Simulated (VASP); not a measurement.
# ZnSnSb2 (P-4m2) in VASP: further runs, part 2 of 2

VASP 6.6.1. Earlier steps stand in the parts before.

### 4 Single point, r2SCAN

This run uses another cell than the first one, of 30.30 Å³/atom.

File POSCAR:

```
ZnSnSb2
1.0
    4.4250197576      0.0000000000      0.0000000000
    0.0000000000      4.4250197576      0.0000000000
    0.0000000000      0.0000000000      6.1907269813
Zn Sn Sb
1 1 2
Direct
    0.0000000000      0.0000000000      0.0000000000
    0.5000000000      0.5000000000      0.5000000000
    0.0000000000      0.5000000000      0.2224030000
    0.5000000000      0.0000000000      0.7775970000
```

File INCAR.step1:

```
SYSTEM = ZnSnSb2
ALGO = Normal
EDIFF = 1E-4
ENCUT = 520
GGA = PE
ISMEAR = -1
LASPH = .True.
LCHARG = .False.
LREAL = .False.
LWAVE = .True.
NBANDS = 26
NELM = 80
PREC = Accurate
SIGMA = 0.05
```

File INCAR.step2:

```
SYSTEM = ZnSnSb2
ALGO = Normal
EDIFF = 1E-6
ENCUT = 520
ISIF = 2
ISMEAR = -1
ISTART = 1
LASPH = .True.
LCHARG = .False.
LMIXTAU = .True.
LREAL = .False.
LWAVE = .False.
METAGGA = R2SCAN
NBANDS = 26
NELM = 80
PREC = Accurate
SIGMA = 0.05
```

File KPOINTS:

```
k-points
0
Gamma
  4 4 4
  0 0 0
```

Potentials or basis: VASP PAW PBE potentials, release 64 (Zn, Sn_d, Sb).

Started as:

```
$ cat potpaw_PBE.64/Zn/POTCAR potpaw_PBE.64/Sn_d/POTCAR potpaw_PBE.64/Sb/POTCAR > POTCAR
$ cp INCAR.step1 INCAR
$ mpirun -np 1 vasp_std > vasp.out
$ cp INCAR.step2 INCAR
$ mpirun -np 1 vasp_std > vasp.out
```

OUTCAR:

```text
SYSTEM = ZnSnSb2
   EDIFF = 1E-6
   ENCUT = 520
   ISIF = 2
   ISMEAR = -1
   ISTART = 1
   LASPH = .True.
   LREAL = .False.
   METAGGA = R2SCAN
   NELM = 80
   PREC = Accurate

 ion  position               nearest neighbor table
   1  0.000  0.000  0.000-   3 2.61   4 2.61   3 2.61   4 2.61
   2  0.500  0.500  0.500-   3 2.80   4 2.80   4 2.80   3 2.80
   3  0.000  0.500  0.222-   1 2.61   1 2.61   2 2.80   2 2.80
   4  0.500  0.000  0.778-   1 2.61   1 2.61   2 2.80   2 2.80

  LATTYP: Found a simple tetragonal cell.
 ALAT       =     4.4250197576
 C/A-ratio  =     1.3990280994

  Lattice vectors:

 A1 = (   4.4250197576,   0.0000000000,   0.0000000000)
 A2 = (   0.0000000000,   4.4250197576,   0.0000000000)
 A3 = (   0.0000000000,   0.0000000000,   6.1907269813)

Analysis of symmetry for initial positions (statically):
=====================================================================
 Subroutine PRICEL returns:
 Original cell was already a primitive cell.

 Routine SETGRP: Setting up the symmetry group for a
 simple tetragonal supercell.

 Subroutine GETGRP returns: Found  8 space group operations
 (whereof  8 operations were pure point group operations)
 out of a pool of 16 trial point group operations.

The static configuration has the point symmetry D_2d.

Analysis of symmetry for dynamics (positions and initial velocities):
=====================================================================
 Subroutine PRICEL returns:
 Original cell was already a primitive cell.

 Routine SETGRP: Setting up the symmetry group for a
 simple tetragonal supercell.

 Subroutine GETGRP returns: Found  8 space group operations
 (whereof  8 operations were pure point group operations)
 out of a pool of 16 trial point group operations.

The dynamic configuration has the point symmetry D_2d.

 Subroutine INISYM returns: Found  8 space group operations
 (whereof  8 operations are pure point group operations),
 and found     1 'primitive' translations

----------------------------------------------------------------------------------------

                                     Primitive cell

  volume of cell :     121.2194

  direct lattice vectors                    reciprocal lattice vectors
     4.425019758  0.000000000  0.000000000     0.225987692  0.000000000  0.000000000
     0.000000000  4.425019758  0.000000000     0.000000000  0.225987692  0.000000000
     0.000000000  0.000000000  6.190726981     0.000000000  0.000000000  0.161531917

  length of vectors
     4.425019758  4.425019758  6.190726981     0.225987692  0.225987692  0.161531917

  position of ions in fractional coordinates (direct lattice)
     0.000000000  0.000000000  0.000000000
     0.500000000  0.500000000  0.500000000
     0.000000000  0.500000000  0.222403000
     0.500000000  0.000000000  0.777597000

  ion indices of the primitive-cell ions
   primitive index   ion index
                 1           1
                 2           2
                 3           3
                 4           4

----------------------------------------------------------------------------------------

 KPOINTS: k-points

Automatic generation of k-mesh.
 Grid dimensions read from file:
 generate k-points for:    4    4    4

 Generating k-lattice:

  Cartesian coordinates                     Fractional coordinates (reciprocal lattice)
     0.056496923  0.000000000  0.000000000     0.250000000  0.000000000  0.000000000
     0.000000000  0.056496923  0.000000000     0.000000000  0.250000000  0.000000000
     0.000000000  0.000000000  0.040382979     0.000000000  0.000000000  0.250000000

  Length of vectors
     0.056496923  0.056496923  0.040382979

  Shift w.r.t. Gamma in fractional coordinates (k-lattice)
     0.000000000  0.000000000  0.000000000

 Subroutine IBZKPT returns following result:
 ===========================================

 Found     18 irreducible k-points:

 Following reciprocal coordinates:
            Coordinates               Weight
  0.000000  0.000000  0.000000      1.000000
  0.250000  0.000000  0.000000      4.000000
  0.500000  0.000000  0.000000      2.000000
  0.250000  0.250000  0.000000      4.000000
  0.500000  0.250000  0.000000      4.000000
  0.500000  0.500000  0.000000      1.000000
[... 10 lines left out ...]
  0.500000  0.250000  0.500000      4.000000
  0.500000  0.500000  0.500000      1.000000
   k-points           NKPTS =     18   k-points in BZ     NKDIM =     18   number of bands    NBANDS=     26
   number of dos      NEDOS =    301   number of ions     NIONS =      4
   total plane-waves  NPLWV =  62208
   dimension x,y,z NGX =    36 NGY =   36 NGZ =   48
   dimension x,y,z NGXF=    72 NGYF=   72 NGZF=   96
   ions per type =               1   1   2
   NGX,Y,Z   is equivalent  to a cutoff of  13.53, 13.53, 12.89 a.u.
   NGXF,Y,Z  is equivalent  to a cutoff of  27.05, 27.05, 25.78 a.u.
 SYSTEM =  ZnSnSb2
   PREC   = accura    normal or accurate (medium, high low for compatibility)
   ISTART =      1    job   : 0-new  1-cont  2-samecut
   ICHARG =      0    charge: 1-file 2-atom 10-const
   ISPIN  =      1    spin polarized calculation?
   LNONCOLLINEAR =      F non collinear calculations
   LSORBIT =      F    spin-orbit coupling
   LASPH  =      T    aspherical Exc in radial PAW
   ENCUT  =  520.0 eV  38.22 Ry    6.18 a.u.   8.23  8.23 11.51*2*pi/ulx,y,z
   NELM   =     80;   NELMIN=  2; NELMDL=  0     # of ELM steps
   EDIFF  = 0.1E-05   stopping-criterion for ELM
   LREAL  =      F    real-space projection
   EDIFFG = 0.1E-04   stopping-criterion for IOM
   NSW    =      0    number of steps for IOM
   IBRION =     -1    ionic relax: 0-MD 1-quasi-New 2-CG
   NFREE  =      0    steps in history (QN), initial steepest desc. (CG)
   ISIF   =      2    stress and relaxation
   ISYM   =      2    0-nonsym 1-usesym 2-fastsym
   POTIM  = 0.5000    time-step for ionic-motion
   TEBEG  =    0.0;   TEEND  =   0.0 temperature during run
   PSTRESS=    0.0 pullay stress
   NELECT =      36.0000    total number of electrons
   NUPDOWN=      -1.0000    fix difference up-down
   EMIN   =  10.00;   EMAX   =-10.00  energy-range for DOS
   EFERMI =   0.00;   METHOD = LEGACY
   ISMEAR =    -1;   SIGMA  =   0.05  broadening in eV -4-tet -1-fermi 0-gaus
   EFERMI_NEDOS =   21; number of points for ismear=-14 and -15
   IALGO  =     38    algorithm
   IMIX   =      4    mixing-type and parameters
     AMIX     =   0.40;   BMIX     =  1.00
     AMIX_MAG =   1.60;   BMIX_MAG =  1.00
  volume/ion in A,a.u.               =      30.30       204.51
  Fermi-wavevector in a.u.,A,eV,Ry     =   1.092241  2.064035 16.231607  1.192989
  Thomas-Fermi vector in A             =   2.228502
   LORBIT       =      0    0 simple, 1 ext, 2 COOP (PROOUT), +10 PAW based schemes
   METAGGA = R2SCAN    functional components
   LHFCALC =     F    Hartree Fock is set to
   AEXX    =    0.0000 exact exchange contribution
   IVDW    =     0    specifies the selected vdW correction
   LEPSILON=     F    determine dielectric tensor
   LRPA    =     F    only Hartree local field effects (RPA)
 non-spin polarized calculation
  energy-cutoff  :      520.00
  volume of cell :      121.22
 maximum number of plane-waves:      3288
 NGX is ok and might be reduce to    36
   NGX = 17   NGY = 17   NGZ = 23

 number of electron      35.9999988 magnetization

 Free energy of the ion-electron system (eV)
  ---------------------------------------------------
  ext. energy  EPLUGINS =         0.00000000
  ---------------------------------------------------
  free energy    TOTEN  =       -85.33021980 eV

  energy without entropy =      -85.32561621  energy(sigma->0) =      -85.32791801

 E-fermi :   4.8800     XC(G=0):  -9.5906

 val. band max:        4.8380758593   @ k =   0.5000   0.0000   0.5000
 cond. band min:       4.9289717195   @ k =   0.0000   0.0000   0.0000
 fundamental gap:      0.0908958602
 Fermi energy:         4.8799544077

 k-point     1 :       0.0000    0.0000    0.0000
  band No.  band energies     occupation
      1     -17.5943      2.00000
      2     -17.5910      2.00000
      3     -17.5910      2.00000
      4     -17.5590      2.00000
      5     -17.5357      2.00000
      6      -7.0434      2.00000
[... 18 lines left out ...]
     25      11.0927      0.00000
     26      13.4373      0.00000
[... 470 lines left out ...]
      4     -17.5541      2.00000
      5     -17.5419      2.00000
      6      -4.7726      2.00000
[... 18 lines left out ...]
     25      10.2509      0.00000
     26      10.5424      0.00000

------------------------ aborting loop because EDIFF is reached ----------------------------------------

  FORCE on cell =-STRESS in cart. coord.  units (eV):
  Direction    XX          YY          ZZ          XY          YZ          ZX
  --------------------------------------------------------------------------------------
  -------------------------------------------------------------------------------------
  Total        1.9351156      1.9351156      1.4963009      0.0000000      0.0000000     -0.0000000
  in kB       25.5767528     25.5767528     19.7768644      0.0000000      0.0000000     -0.0000000
  external PRESSURE =      23.6434566 kB  Pullay stress =       0.0000000 kB

 VOLUME and BASIS-vectors are now :
 -----------------------------------------------------------------------------
  energy-cutoff  :      520.00
  volume of cell :      121.22
      direct lattice vectors                 reciprocal lattice vectors
     4.425019758  0.000000000  0.000000000     0.225987692  0.000000000  0.000000000
     0.000000000  4.425019758  0.000000000     0.000000000  0.225987692  0.000000000
     0.000000000  0.000000000  6.190726981     0.000000000  0.000000000  0.161531917

 POSITION                                       TOTAL-FORCE (eV/Angst)
 -----------------------------------------------------------------------------------
      0.00000      0.00000      0.00000         0.000000      0.000000      0.000000
      2.21251      2.21251      3.09536         0.000000      0.000000      0.000000
      0.00000      2.21251      1.37684         0.000000      0.000000     -0.060382
      2.21251      0.00000      4.81389         0.000000     -0.000000      0.060382
 -----------------------------------------------------------------------------------
    total drift:                                0.000000      0.000000      0.000000

  FREE ENERGIE OF THE ION-ELECTRON SYSTEM (eV)
  ---------------------------------------------------
  free  energy   TOTEN  =       -85.3302198033 eV

  energy  without entropy=      -85.3256162088  energy(sigma->0) =      -85.32791801
```

It took 88 s on 1 thread of Intel Xeon 6975P-C (Granite Rapids), shared host; peak memory 0.28 GiB.

Results:

```
Free energy            : -85.3302 eV
Pressure               : 2.4 GPa
Largest force          : 0.060 eV/Å
Band gap on the k mesh : zero (bands 18 and 19 overlap by 0.09 eV)
```

Forces in eV/Å, atoms in the order of the input:
```
Zn   0.000  0.000  0.000
Sn   0.000  0.000  0.000
Sb   0.000  0.000 -0.060
Sb   0.000  0.000  0.060
```

Caveat: the PAW data sets were made with another functional, which shifts forces and pressure a little; spin-orbit coupling is left out, which moves the levels of the heavy elements.

### 5 Overview

```csv
cell,gap on the mesh (eV),pressure (GPa),largest force (eV/Å)
"a = 4.299, b = 4.299, c = 6.014 Å, 4 atoms",0.07,8.5,0.22
"a = 4.363, b = 4.363, c = 6.104 Å, 4 atoms",none,5.1,0.13
"a = 4.425, b = 4.425, c = 6.191 Å, 4 atoms",none,2.4,0.06
```

Alike in all rows: task single point; level r2SCAN; potentials or basis VASP PAW PBE potentials, release 64 (Zn, Sn_d, Sb); no spin polarisation; k mesh 4 × 4 × 4; cutoff (eV) 520; smearing fermi-dirac 0.05 eV.

Caveats: some runs use coarse meshes; the PAW data sets were made with another functional, which shifts forces and pressure a little; spin-orbit coupling is left out, which moves the levels of the heavy elements; the cell stands under pressure (at least some runs).

Total energies depend on the potentials used, so only differences within one code and one set of settings carry meaning.
